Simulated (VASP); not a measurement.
# CuF2 (P4/mmm) in VASP: single point with PBEsol

Aim: the single point of CuF2 with PBEsol.

Everything below comes from runs of VASP 6.6.1. Logs are shortened: lines on timing, memory, paths and dates and some standing lists are left out, and cuts for length are marked.

### 1 The cell of the first run

Symmetry: P4/mmm, No. 123, tetragonal system. The conventional cell has a = 3.747 Å, b = 3.747 Å, c = 3.607 Å, α = 90.00°, β = 90.00°, γ = 90.00°. Within 2.5 Å of Cu (site symmetry 4/mmm) lie 4 F at 1.87 Å. F (site symmetry mmm) has 2 Cu at 1.87 Å within 2.5 Å.

### 2 Single point, PBEsol

INCAR

```
PREC = Accurate
ENCUT = 520
EDIFF = 1E-6
ISMEAR = 1
SIGMA = 0.1
LREAL = F
LASPH = T
NELM = 80
ALGO = Normal
ISIF = 2
LWAVE = F
LCHARG = F
GGA = PS
NBANDS = 20
```

KPOINTS

```
regular mesh
0
Gamma
  8 8 8
```

POSCAR

```
CuF2
1.0
    3.7470110000      0.0000000000      0.0000000000
    0.0000000000      3.7470110000      0.0000000000
    0.0000000000      0.0000000000      3.6073050000
Cu F
1 2
Direct
    0.0000000000      0.0000000000      0.0000000000
    0.5000000000      0.0000000000      0.0000000000
    0.0000000000      0.5000000000      0.0000000000
```

Potentials or basis: VASP PAW PBE potentials, release 64 (Cu, F).

On the command line:

```sh
$ cat potpaw_PBE.64/Cu/POTCAR potpaw_PBE.64/F/POTCAR > POTCAR
$ mpirun -np 1 vasp_std > vasp.out
```

OUTCAR:

```text
PREC = Accurate
   ENCUT = 520
   EDIFF = 1E-6
   ISMEAR = 1
   LREAL = F
   LASPH = T
   NELM = 80
   ISIF = 2
   GGA = PS

 ion  position               nearest neighbor table
   1  0.000  0.000  0.000-   2 1.87   3 1.87   3 1.87   2 1.87
   2  0.500  0.000  0.000-   1 1.87   1 1.87
   3  0.000  0.500  0.000-   1 1.87   1 1.87

  LATTYP: Found a simple tetragonal cell.
 ALAT       =     3.7470110000
 C/A-ratio  =     0.9627153483

  Lattice vectors:

 A1 = (   3.7470110000,   0.0000000000,   0.0000000000)
 A2 = (   0.0000000000,   3.7470110000,   0.0000000000)
 A3 = (   0.0000000000,   0.0000000000,   3.6073050000)

Analysis of symmetry for initial positions (statically):
=====================================================================
 Subroutine PRICEL returns:
 Original cell was already a primitive cell.

 Routine SETGRP: Setting up the symmetry group for a
 simple tetragonal supercell.

 Subroutine GETGRP returns: Found 16 space group operations
 (whereof 16 operations were pure point group operations)
 out of a pool of 16 trial point group operations.

The static configuration has the point symmetry D_4h.

Analysis of symmetry for dynamics (positions and initial velocities):
=====================================================================
 Subroutine PRICEL returns:
 Original cell was already a primitive cell.

 Routine SETGRP: Setting up the symmetry group for a
 simple tetragonal supercell.

 Subroutine GETGRP returns: Found 16 space group operations
 (whereof 16 operations were pure point group operations)
 out of a pool of 16 trial point group operations.

The dynamic configuration has the point symmetry D_4h.

 Subroutine INISYM returns: Found 16 space group operations
 (whereof 16 operations are pure point group operations),
 and found     1 'primitive' translations

----------------------------------------------------------------------------------------

                                     Primitive cell

  volume of cell :      50.6469

  direct lattice vectors                    reciprocal lattice vectors
     3.747011000  0.000000000  0.000000000     0.266879387  0.000000000  0.000000000
     0.000000000  3.747011000  0.000000000     0.000000000  0.266879387  0.000000000
     0.000000000  0.000000000  3.607305000     0.000000000  0.000000000  0.277215262

[... 82 lines left out ...]
   LASPH  =      T    aspherical Exc in radial PAW
   ENCUT  =  520.0 eV  38.22 Ry    6.18 a.u.   6.97  6.97  6.71*2*pi/ulx,y,z
   NELM   =     80;   NELMIN=  2; NELMDL= -5     # of ELM steps
   EDIFF  = 0.1E-05   stopping-criterion for ELM
   LREAL  =      F    real-space projection
   EDIFFG = 0.1E-04   stopping-criterion for IOM
   NSW    =      0    number of steps for IOM
   IBRION =     -1    ionic relax: 0-MD 1-quasi-New 2-CG
   NFREE  =      0    steps in history (QN), initial steepest desc. (CG)
   ISIF   =      2    stress and relaxation
   ISYM   =      2    0-nonsym 1-usesym 2-fastsym
   POTIM  = 0.5000    time-step for ionic-motion
   TEBEG  =    0.0;   TEEND  =   0.0 temperature during run
   PSTRESS=    0.0 pullay stress
   NELECT =      25.0000    total number of electrons
   NUPDOWN=      -1.0000    fix difference up-down
   EMIN   =  10.00;   EMAX   =-10.00  energy-range for DOS
   EFERMI =   0.00;   METHOD = LEGACY
   ISMEAR =     1;   SIGMA  =   0.10  broadening in eV -4-tet -1-fermi 0-gaus
   EFERMI_NEDOS =   21; number of points for ismear=-14 and -15
   IALGO  =     38    algorithm
   IMIX   =      4    mixing-type and parameters
     AMIX     =   0.40;   BMIX     =  1.00
     AMIX_MAG =   1.60;   BMIX_MAG =  1.00
  volume/ion in A,a.u.               =      16.88       113.93
  Fermi-wavevector in a.u.,A,eV,Ry     =   1.293810  2.444947 22.775402  1.673945
  Thomas-Fermi vector in A             =   2.425432
   LORBIT       =      0    0 simple, 1 ext, 2 COOP (PROOUT), +10 PAW based schemes
   GGA     = PS    functional components
   LHFCALC =     F    Hartree Fock is set to
   AEXX    =    0.0000 exact exchange contribution
   IVDW    =     0    specifies the selected vdW correction
   LEPSILON=     F    determine dielectric tensor
   LRPA    =     F    only Hartree local field effects (RPA)
 non-spin polarized calculation
 Methfessel and Paxton  Order N= 1 SIGMA  =   0.10
  energy-cutoff  :      520.00
  volume of cell :       50.65
 maximum number of plane-waves:      1386
 NGX is ok and might be reduce to    28
   NGX = 13   NGY = 13   NGZ = 13

 number of electron      24.9999988 magnetization

 Free energy of the ion-electron system (eV)
  ---------------------------------------------------
  ext. energy  EPLUGINS =         0.00000000
  ---------------------------------------------------
  free energy    TOTEN  =       -12.22152406 eV

  energy without entropy =      -12.22020534  energy(sigma->0) =      -12.22108449

 E-fermi :  -1.6066     XC(G=0):  -8.1611

 val. band max:       -1.6244072274   @ k =   0.3750   0.1250   0.2500
 cond. band min:      -1.5937648857   @ k =   0.5000   0.1250   0.0000
 fundamental gap:      0.0306423416
 Fermi energy:        -1.6066206886

 k-point     1 :       0.0000    0.0000    0.0000
  band No.  band energies     occupation
      1     -23.8946      2.00000
      2     -23.1879      2.00000
      3      -6.5806      2.00000
      4      -6.5806      2.00000
      5      -4.7961      2.00000
      6      -3.9476      2.00000
[... 541 lines left out ...]
     19      14.6553      0.00000
     20      15.0271      0.00000

 [... further k-points ...]

------------------------ aborting loop because EDIFF is reached ----------------------------------------

  FORCE on cell =-STRESS in cart. coord.  units (eV):
  Direction    XX          YY          ZZ          XY          YZ          ZX
  --------------------------------------------------------------------------------------
  -------------------------------------------------------------------------------------
  Total       -1.2709061     -1.2709061     -0.1138298      0.0000000      0.0000000      0.0000000
  in kB      -40.2041849    -40.2041849     -3.6009219      0.0000000      0.0000000      0.0000000
  external PRESSURE =     -28.0030973 kB  Pullay stress =       0.0000000 kB

 VOLUME and BASIS-vectors are now :
 -----------------------------------------------------------------------------
  energy-cutoff  :      520.00
  volume of cell :       50.65
      direct lattice vectors                 reciprocal lattice vectors
     3.747011000  0.000000000  0.000000000     0.266879387  0.000000000  0.000000000
     0.000000000  3.747011000  0.000000000     0.000000000  0.266879387  0.000000000
     0.000000000  0.000000000  3.607305000     0.000000000  0.000000000  0.277215262

 POSITION                                       TOTAL-FORCE (eV/Angst)
 -----------------------------------------------------------------------------------
      0.00000      0.00000      0.00000         0.000000      0.000000      0.000000
      1.87351      0.00000      0.00000         0.000000      0.000000      0.000000
      0.00000      1.87351      0.00000         0.000000      0.000000      0.000000
 -----------------------------------------------------------------------------------
    total drift:                               -0.000000      0.000000     -0.000000

  FREE ENERGIE OF THE ION-ELECTRON SYSTEM (eV)
  ---------------------------------------------------
  free  energy   TOTEN  =       -12.2215240615 eV

  energy  without entropy=      -12.2202053443  energy(sigma->0) =      -12.22108449
```

stdout:

```text
POSCAR found type information on POSCAR CuF
 POSCAR found :  2 types and       3 ions
 scaLAPACK will be used
 -----------------------------------------------------------------------------
|                                                                             |
|                                                                             |
|     You enforced a specific xc type in the INCAR file but a different       |
|     I HOPE YOU KNOW WHAT YOU ARE DOING!                                     |
|                                                                             |
 -----------------------------------------------------------------------------

 LDA part: xc-table for (Slater+PW92), standard interpolation
 POSCAR, INCAR and KPOINTS ok, starting setup
 FFT: planning ... GRIDC
 FFT: planning ... GRID_SOFT
 FFT: planning ... GRID
 WAVECAR not read
 entering main loop
```

Run time: 58 s. Hardware: 1 thread of Intel Xeon 8259CL, shared host; peak memory 0.2 GiB.

Results:

| Property | Result |
| --- | --- |
| Free energy | -12.2215 eV |
| Pressure | -2.8 GPa |
| Band gap on the k mesh | zero (an odd number of electrons rules out a gap without spin polarisation) |

Stress tensor (GPa, compression positive):
```
-4.02  0.00  0.00
 0.00 -4.02  0.00
 0.00  0.00 -0.36
```

Levels at points of the mesh, in eV from the Fermi level:
```tsv
k point	band 11	band 12	band 13	band 14	band 15	band 16
(0.00, 0.00, 0.00)	-1.54	-1.54	-1.50	3.26	10.92	13.16
(0.50, 0.00, 0.00)	-0.72	-0.49	-0.37	6.05	8.12	12.51
(0.50, 0.50, 0.00)	-0.49	-0.49	1.68	7.92	9.55	9.55
(0.00, 0.00, 0.50)	-1.62	-1.50	-1.22	6.21	6.42	13.71
(0.50, 0.00, 0.50)	-0.72	-0.54	-0.07	6.29	9.22	10.07
(0.50, 0.50, 0.50)	-0.53	-0.53	1.68	5.97	11.17	11.25
```

Caveat: the PAW data sets were made with another functional, which shifts forces and pressure a little; an odd number of electrons without spin polarisation forces a metal; a magnetic or distorted state may lie lower.
